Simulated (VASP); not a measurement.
# MgAu (Pm-3m) in VASP: a series of runs

Aim: see how the results for MgAu move with the level of theory and the settings. Levels: PBE, LDA, r2SCAN. Tasks: single point.

Program: VASP 6.6.1. These are calculated values, not measurements. Logs are shortened: lines on timing, memory, paths and dates and some standing lists are left out, and cuts for length are marked.

### 1 Starting point

It takes space group Pm-3m (No. 221, cubic). The conventional cell has a = 3.259 Å, b = 3.259 Å, c = 3.259 Å, α = 90.00°, β = 90.00°, γ = 90.00°. Mg (site symmetry m-3m) has 8 Au at 2.82 Å as nearest neighbours. Au (site symmetry m-3m) has 8 Mg at 2.82 Å as nearest neighbours.

### 2 Single point, PBE

INCAR reads:

```
PREC     = Accurate       # precision mode
ENCUT    = 520            # plane-wave cutoff, eV
EDIFF    = 1E-6           # SCF threshold, eV
ISMEAR   = -1             # smearing method
SIGMA    = 0.05           # smearing width, eV
LREAL    = F              # projectors in reciprocal space
LASPH    = T              # aspherical terms in the spheres
NELM     = 60             # most SCF steps
ALGO     = Fast           # electronic algorithm
ISIF     = 2              # what is computed and relaxed
LWAVE    = F              # write WAVECAR
LCHARG   = F              # write CHGCAR
GGA      = PE             # functional
NBANDS   = 14             # bands
```

KPOINTS reads:

```
Automatic mesh
0
Gamma
  11 11 11
```

POSCAR reads:

```
MgAu
1.0
    3.2590000000      0.0000000000      0.0000000000
    0.0000000000      3.2590000000      0.0000000000
    0.0000000000      0.0000000000      3.2590000000
Mg Au
1 1
Direct
    0.5000000000      0.5000000000      0.5000000000
    0.0000000000      0.0000000000      0.0000000000
```

Potentials or basis: VASP PAW PBE potentials, release 64 (Mg, Au).

On the command line:

```sh
cat potpaw_PBE.64/Mg/POTCAR potpaw_PBE.64/Au/POTCAR > POTCAR
mpirun -np 1 vasp_std > vasp.out
```

OUTCAR:

```text
PREC = Accurate
   ENCUT = 520
   EDIFF = 1E-6
   ISMEAR = -1
   LREAL = F
   LASPH = T
   NELM = 60
   ISIF = 2
   GGA = PE

 ion  position               nearest neighbor table
   1  0.500  0.500  0.500-   2 2.82   2 2.82   2 2.82   2 2.82   2 2.82   2 2.82   2 2.82   2 2.82

   2  0.000  0.000  0.000-   1 2.82   1 2.82   1 2.82   1 2.82   1 2.82   1 2.82   1 2.82   1 2.82

  LATTYP: Found a simple cubic cell.
 ALAT       =     3.2590000000

  Lattice vectors:

 A1 = (   3.2590000000,   0.0000000000,   0.0000000000)
 A2 = (   0.0000000000,   3.2590000000,   0.0000000000)
 A3 = (   0.0000000000,   0.0000000000,   3.2590000000)

Analysis of symmetry for initial positions (statically):
=====================================================================
 Subroutine PRICEL returns:
 Original cell was already a primitive cell.

 Routine SETGRP: Setting up the symmetry group for a
 simple cubic supercell.

 Subroutine GETGRP returns: Found 48 space group operations
 (whereof 48 operations were pure point group operations)
 out of a pool of 48 trial point group operations.

The static configuration has the point symmetry O_h .

Analysis of symmetry for dynamics (positions and initial velocities):
=====================================================================
 Subroutine PRICEL returns:
 Original cell was already a primitive cell.

 Routine SETGRP: Setting up the symmetry group for a
 simple cubic supercell.

 Subroutine GETGRP returns: Found 48 space group operations
 (whereof 48 operations were pure point group operations)
 out of a pool of 48 trial point group operations.

The dynamic configuration has the point symmetry O_h .

 Subroutine INISYM returns: Found 48 space group operations
 (whereof 48 operations are pure point group operations),
 and found     1 'primitive' translations

----------------------------------------------------------------------------------------

                                     Primitive cell

  volume of cell :      34.6141

  direct lattice vectors                    reciprocal lattice vectors
     3.259000000  0.000000000  0.000000000     0.306842590  0.000000000  0.000000000
     0.000000000  3.259000000  0.000000000     0.000000000  0.306842590  0.000000000
     0.000000000  0.000000000  3.259000000     0.000000000  0.000000000  0.306842590

  length of vectors
     3.259000000  3.259000000  3.259000000     0.306842590  0.306842590  0.306842590

  position of ions in fractional coordinates (direct lattice)
     0.500000000  0.500000000  0.500000000
     0.000000000  0.000000000  0.000000000

[... 89 lines left out ...]
   EMIN   =  10.00;   EMAX   =-10.00  energy-range for DOS
   EFERMI =   0.00;   METHOD = LEGACY
   ISMEAR =    -1;   SIGMA  =   0.05  broadening in eV -4-tet -1-fermi 0-gaus
   EFERMI_NEDOS =   21; number of points for ismear=-14 and -15
   IALGO  =     68    algorithm
   IMIX   =      4    mixing-type and parameters
     AMIX     =   0.40;   BMIX     =  1.00
     AMIX_MAG =   1.60;   BMIX_MAG =  1.00
  volume/ion in A,a.u.               =      17.31       116.79
  Fermi-wavevector in a.u.,A,eV,Ry     =   1.181150  2.232049 18.981685  1.395114
  Thomas-Fermi vector in A             =   2.317429
   LORBIT       =      0    0 simple, 1 ext, 2 COOP (PROOUT), +10 PAW based schemes
   GGA     = PE    functional components
   LHFCALC =     F    Hartree Fock is set to
   AEXX    =    0.0000 exact exchange contribution
   IVDW    =     0    specifies the selected vdW correction
   LEPSILON=     F    determine dielectric tensor
   LRPA    =     F    only Hartree local field effects (RPA)
 non-spin polarized calculation
 RMM-DIIS sequential band-by-band and
  energy-cutoff  :      520.00
  volume of cell :       34.61
 maximum number of plane-waves:       947
   NGX = 13   NGY = 13   NGZ = 13

 number of electron      12.9999996 magnetization

 Free energy of the ion-electron system (eV)
  ---------------------------------------------------
  ext. energy  EPLUGINS =         0.00000000
  ---------------------------------------------------
  free energy    TOTEN  =        -5.94256801 eV

  energy without entropy =       -5.93699531  energy(sigma->0) =       -5.93978166

 E-fermi :   6.8812     XC(G=0): -10.9989

 val. band max:        6.8158211935   @ k =   0.3636   0.3636   0.0000
 cond. band min:       6.9060297735   @ k =   0.3636   0.2727   0.0909
 fundamental gap:      0.0902085801
 Fermi energy:         6.8812136371

 k-point     1 :       0.0000    0.0000    0.0000
  band No.  band energies     occupation
      1      -2.2435      2.00000
      2       1.0768      2.00000
      3       1.0768      2.00000
      4       2.8392      2.00000
      5       2.8392      2.00000
      6       2.8392      2.00000
      7      12.3187      0.00000
      8      12.3187      0.00000
      9      12.3187      0.00000
     10      15.8090      0.00000
     11      15.8090      0.00000
     12      17.1031      0.00000
     13      24.3582      0.00000
     14      24.3582      0.00000
[... 377 lines left out ...]
      1      -0.8914      2.00000
      2       1.3402      2.00000
      3       1.6407      2.00000
      4       2.3445      2.00000
      5       2.3964      2.00000
      6       2.7659      2.00000
      7       7.7650      0.00000
      8      12.6377      0.00000
      9      12.6390      0.00000
     10      16.0052      0.00000
     11      18.5323      0.00000
     12      19.6549      0.00000
     13      20.6800      0.00000
     14      22.4668      0.00000

 [... further k-points ...]

------------------------ aborting loop because EDIFF is reached ----------------------------------------

  FORCE on cell =-STRESS in cart. coord.  units (eV):
  Direction    XX          YY          ZZ          XY          YZ          ZX
  --------------------------------------------------------------------------------------
  -------------------------------------------------------------------------------------
  Total        0.7714444      0.7714444      0.7714444      0.0000000     -0.0000000      0.0000000
  in kB       35.7077191     35.7077191     35.7077191      0.0000000     -0.0000000      0.0000000
  external PRESSURE =      35.7077191 kB  Pullay stress =       0.0000000 kB

 VOLUME and BASIS-vectors are now :
 -----------------------------------------------------------------------------
  energy-cutoff  :      520.00
  volume of cell :       34.61
      direct lattice vectors                 reciprocal lattice vectors
     3.259000000  0.000000000  0.000000000     0.306842590  0.000000000  0.000000000
     0.000000000  3.259000000  0.000000000     0.000000000  0.306842590  0.000000000
     0.000000000  0.000000000  3.259000000     0.000000000  0.000000000  0.306842590

 POSITION                                       TOTAL-FORCE (eV/Angst)
 -----------------------------------------------------------------------------------
      1.62950      1.62950      1.62950         0.000000      0.000000      0.000000
      0.00000      0.00000      0.00000         0.000000      0.000000      0.000000
 -----------------------------------------------------------------------------------
    total drift:                                0.000000      0.000000      0.000000

  FREE ENERGIE OF THE ION-ELECTRON SYSTEM (eV)
  ---------------------------------------------------
  free  energy   TOTEN  =        -5.9425680122 eV

  energy  without entropy=       -5.9369953078  energy(sigma->0) =       -5.93978166
```

OSZICAR:

```text
N       E                     dE             d eps       ncg     rms          rms(c)
DAV:   1     0.501000497308E+02    0.50100E+02   -0.57228E+03  1664   0.778E+02
DAV:   2    -0.555974393107E+01   -0.55660E+02   -0.51245E+02  1904   0.166E+02
DAV:   3    -0.650351267784E+01   -0.94377E+00   -0.94091E+00  1970   0.202E+01
DAV:   4    -0.650708319002E+01   -0.35705E-02   -0.35704E-02  1904   0.149E+00
DAV:   5    -0.650711680194E+01   -0.33612E-04   -0.33612E-04  2030   0.148E-01    0.559E+00
RMM:   6    -0.597553146256E+01    0.53159E+00   -0.11867E+00  1575   0.751E+00    0.272E+00
RMM:   7    -0.595419488739E+01    0.21337E-01   -0.25845E-02  1653   0.137E+00    0.163E+00
RMM:   8    -0.594256700815E+01    0.11628E-01   -0.73241E-03  1617   0.663E-01    0.737E-02
RMM:   9    -0.594256619552E+01    0.81263E-06   -0.16513E-03  1760   0.286E-01    0.101E-01
RMM:  10    -0.594257272075E+01   -0.65252E-05   -0.28722E-04  1768   0.102E-01    0.380E-02
RMM:  11    -0.594257046201E+01    0.22587E-05   -0.62716E-05  1824   0.447E-02    0.292E-02
RMM:  12    -0.594257151089E+01   -0.10489E-05   -0.11457E-05  1547   0.163E-02    0.303E-02
RMM:  13    -0.594257312462E+01   -0.16137E-05   -0.24164E-06  1310   0.834E-03    0.396E-02
RMM:  14    -0.594256804877E+01    0.50759E-05   -0.89583E-06  1626   0.222E-02    0.351E-03
RMM:  15    -0.594256801222E+01    0.36548E-07   -0.23827E-07   936   0.424E-03
   1 F= -.59425680E+01 E0= -.59397817E+01  d E =-.557270E-02
```

Run time: 10 s. Hardware: 1 thread of Intel Xeon 6975P-C (Granite Rapids), shared host; peak memory 0.15 GiB.

Results:

```
Free energy            : -5.9426 eV
Pressure               : 3.6 GPa
Band gap on the k mesh : none (metal or under the smearing width)
```

### 3 Single point, LDA

INCAR reads:

```
SYSTEM = MgAu
PREC = Accurate
ENCUT = 520
EDIFF = 1E-7
ISMEAR = -1
SIGMA = 0.05
LREAL = .FALSE.
LASPH = .TRUE.
NELM = 100
ALGO = Fast
ISIF = 2
LWAVE = .FALSE.
LCHARG = .FALSE.
GGA = CA
NBANDS = 14
```

KPOINTS reads:

```
Automatic mesh
0
G
  11 11 11
  0 0 0
```

POSCAR is that of step 2.

Potentials or basis: VASP PAW LDA potentials, release 64 (Mg, Au).

On the command line:

```sh
cat potpaw_LDA.64/Mg/POTCAR potpaw_LDA.64/Au/POTCAR > POTCAR
mpirun -np 1 vasp_std > vasp.out
```

OUTCAR:

```text
SYSTEM = MgAu
   PREC = Accurate
   ENCUT = 520
   EDIFF = 1E-7
   ISMEAR = -1
   LREAL = .FALSE.
   LASPH = .TRUE.
   NELM = 100
   ISIF = 2
   GGA = CA

 ion  position               nearest neighbor table
   1  0.500  0.500  0.500-   2 2.82   2 2.82   2 2.82   2 2.82   2 2.82   2 2.82   2 2.82   2 2.82

   2  0.000  0.000  0.000-   1 2.82   1 2.82   1 2.82   1 2.82   1 2.82   1 2.82   1 2.82   1 2.82

  LATTYP: Found a simple cubic cell.
 ALAT       =     3.2590000000

  Lattice vectors:

 A1 = (   3.2590000000,   0.0000000000,   0.0000000000)
 A2 = (   0.0000000000,   3.2590000000,   0.0000000000)
 A3 = (   0.0000000000,   0.0000000000,   3.2590000000)

Analysis of symmetry for initial positions (statically):
=====================================================================
 Subroutine PRICEL returns:
 Original cell was already a primitive cell.

 Routine SETGRP: Setting up the symmetry group for a
 simple cubic supercell.

 Subroutine GETGRP returns: Found 48 space group operations
 (whereof 48 operations were pure point group operations)
 out of a pool of 48 trial point group operations.

The static configuration has the point symmetry O_h .

[... 168 lines left out ...]
 k-point     1 :       0.0000    0.0000    0.0000
  band No.  band energies     occupation
      1      -2.4730      2.00000
      2       0.8496      2.00000
      3       0.8496      2.00000
      4       2.6173      2.00000
      5       2.6173      2.00000
      6       2.6173      2.00000
      7      12.0370      0.00000
      8      12.0370      0.00000
      9      12.0370      0.00000
     10      15.6464      0.00000
     11      15.6464      0.00000
     12      16.7772      0.00000
     13      24.1608      0.00000
     14      24.1608      0.00000
[... 377 lines left out ...]
      1      -1.1222      2.00000
      2       1.1128      2.00000
      3       1.4163      2.00000
      4       2.1203      2.00000
      5       2.1717      2.00000
      6       2.5441      2.00000
      7       7.5265      0.00000
      8      12.3695      0.00000
      9      12.3947      0.00000
     10      15.7966      0.00000
     11      18.2778      0.00000
     12      19.3469      0.00000
     13      20.3941      0.00000
     14      22.1591      0.00000

 [... further k-points ...]
[... 5 lines left out ...]
  --------------------------------------------------------------------------------------
  -------------------------------------------------------------------------------------
  Total       -0.8146193     -0.8146193     -0.8146193     -0.0000000     -0.0000000      0.0000000
  in kB      -37.7061511    -37.7061511    -37.7061511     -0.0000000     -0.0000000      0.0000000
  external PRESSURE =     -37.7061511 kB  Pullay stress =       0.0000000 kB

 VOLUME and BASIS-vectors are now :
 -----------------------------------------------------------------------------
  energy-cutoff  :      520.00
  volume of cell :       34.61
      direct lattice vectors                 reciprocal lattice vectors
     3.259000000  0.000000000  0.000000000     0.306842590  0.000000000  0.000000000
     0.000000000  3.259000000  0.000000000     0.000000000  0.306842590  0.000000000
     0.000000000  0.000000000  3.259000000     0.000000000  0.000000000  0.306842590

 POSITION                                       TOTAL-FORCE (eV/Angst)
 -----------------------------------------------------------------------------------
      1.62950      1.62950      1.62950         0.000000      0.000000      0.000000
      0.00000      0.00000      0.00000         0.000000      0.000000      0.000000
 -----------------------------------------------------------------------------------
    total drift:                                0.000000      0.000000      0.000000

  FREE ENERGIE OF THE ION-ELECTRON SYSTEM (eV)
  ---------------------------------------------------
  free  energy   TOTEN  =        -7.6013363993 eV

  energy  without entropy=       -7.5957154317  energy(sigma->0) =       -7.59852592
```

OSZICAR:

```text
N       E                     dE             d eps       ncg     rms          rms(c)
DAV:   1     0.484724536787E+02    0.48472E+02   -0.57209E+03  1664   0.778E+02
DAV:   2    -0.726030737509E+01   -0.55733E+02   -0.51311E+02  1904   0.166E+02
DAV:   3    -0.820683839218E+01   -0.94653E+00   -0.94362E+00  1964   0.202E+01
DAV:   4    -0.821014910378E+01   -0.33107E-02   -0.33106E-02  1892   0.143E+00
DAV:   5    -0.821017887565E+01   -0.29772E-04   -0.29772E-04  2042   0.137E-01    0.568E+00
RMM:   6    -0.764314597550E+01    0.56703E+00   -0.13001E+00  1574   0.779E+00    0.271E+00
RMM:   7    -0.761594417278E+01    0.27202E-01   -0.26229E-02  1640   0.134E+00    0.160E+00
RMM:   8    -0.760135320054E+01    0.14591E-01   -0.82461E-03  1610   0.654E-01    0.793E-02
RMM:   9    -0.760134031232E+01    0.12888E-04   -0.19186E-03  1750   0.303E-01    0.106E-01
RMM:  10    -0.760133871053E+01    0.16018E-05   -0.32385E-04  1771   0.114E-01    0.363E-02
RMM:  11    -0.760133831858E+01    0.39195E-06   -0.70042E-05  1806   0.474E-02    0.316E-02
RMM:  12    -0.760133833115E+01   -0.12572E-07   -0.12314E-05  1823   0.173E-02    0.235E-02
RMM:  13    -0.760133641812E+01    0.19130E-05   -0.49375E-06  1718   0.157E-02    0.275E-03
RMM:  14    -0.760133639927E+01    0.18844E-07   -0.61338E-07  1496   0.453E-03
   1 F= -.76013364E+01 E0= -.75985259E+01  d E =-.562097E-02
```

It took 17 s on 1 thread of AMD EPYC 7R13 (Zen 3), shared host; peak memory 0.12 GiB.

What came out:

```yaml
Free_energy: -7.6013 eV
Pressure: -3.8 GPa
Band_gap_on_the_k_mesh: none (metal or under the smearing width)
```

The run has no spin-orbit coupling, so splittings on Au are missing.

### 4 Single point, r2SCAN (functional r2scan, volume scaled by 1.04)

POSCAR reads:

```
MgAu
1.0
    3.3018864970      0.0000000000      0.0000000000
    0.0000000000      3.3018864970      0.0000000000
    0.0000000000      0.0000000000      3.3018864970
Mg Au
1 1
Direct
    0.5000000000      0.5000000000      0.5000000000
    0.0000000000      0.0000000000      0.0000000000
```

INCAR.step1 reads:

```
  PREC = Accurate
  ENCUT = 520
  ISMEAR = -1
  SIGMA = 0.05
  LREAL = F
  LASPH = T
  NELM = 100
  NBANDS = 14
  GGA = PE
  ALGO = Normal
  EDIFF = 1E-4
  LWAVE = T
  LCHARG = F
```

INCAR.step2 reads:

```
  PREC = Accurate
  ENCUT = 520
  EDIFF = 1E-6
  ISMEAR = -1
  SIGMA = 0.05
  LREAL = F
  LASPH = T
  NELM = 100
  ALGO = Normal
  ISIF = 2
  LWAVE = F
  LCHARG = F
  METAGGA = R2SCAN
  LMIXTAU = T
  NBANDS = 14
  ISTART = 1
```

KPOINTS reads:

```
Automatic mesh
0
Gamma
  11 11 11
```

Potentials or basis: VASP PAW PBE potentials, release 64 (Mg, Au).

On the command line:

```sh
cat potpaw_PBE.64/Mg/POTCAR potpaw_PBE.64/Au/POTCAR > POTCAR
cp INCAR.step1 INCAR
mpirun -np 1 vasp_std > vasp.out
cp INCAR.step2 INCAR
mpirun -np 1 vasp_std > vasp.out
```

Run time: 95 s. Hardware: 1 thread of AMD EPYC 7R13 (Zen 3), shared host; peak memory 0.15 GiB.

The run converged. Its results:

```yaml
Free_energy: -55.9808 eV
Pressure: -2.8 GPa
Band_gap_on_the_k_mesh: none (metal or under the smearing width)
```

Levels at points of the mesh, in eV from the Fermi level:
```
           k point  band 2  band 3  band 4  band 5  band 6  band 7  band 8  band 9  band 10  band 11
(0.00, 0.00, 0.00)   -5.89   -5.89   -4.17   -4.17   -4.17    5.67    5.67    5.67     9.24     9.24
```

Caveat: the PAW data sets were made with another functional, which shifts forces and pressure a little. The run has no spin-orbit coupling, so splittings on Au are missing.

### 5 Overview

| level | potentials or basis | cell | gap on the mesh (eV) | pressure (GPa) |
| --- | --- | --- | --- | --- |
| PBE | VASP PAW PBE potentials, release 64 (Mg, Au) | as given | none | 3.6 |
| LDA | VASP PAW LDA potentials, release 64 (Mg, Au) | as given | none | -3.8 |
| r2SCAN | VASP PAW PBE potentials, release 64 (Mg, Au) | functional r2scan, volume scaled by 1.04 | none | -2.8 |

Alike in all rows: task single point; no spin polarisation; k mesh 11 × 11 × 11; cutoff (eV) 520; smearing fermi-dirac 0.05 eV.

Caveats: the PAW data sets were made with another functional, which shifts forces and pressure a little (some runs).

Total energies depend on the potentials used, so only differences within one code and one set of settings carry meaning.
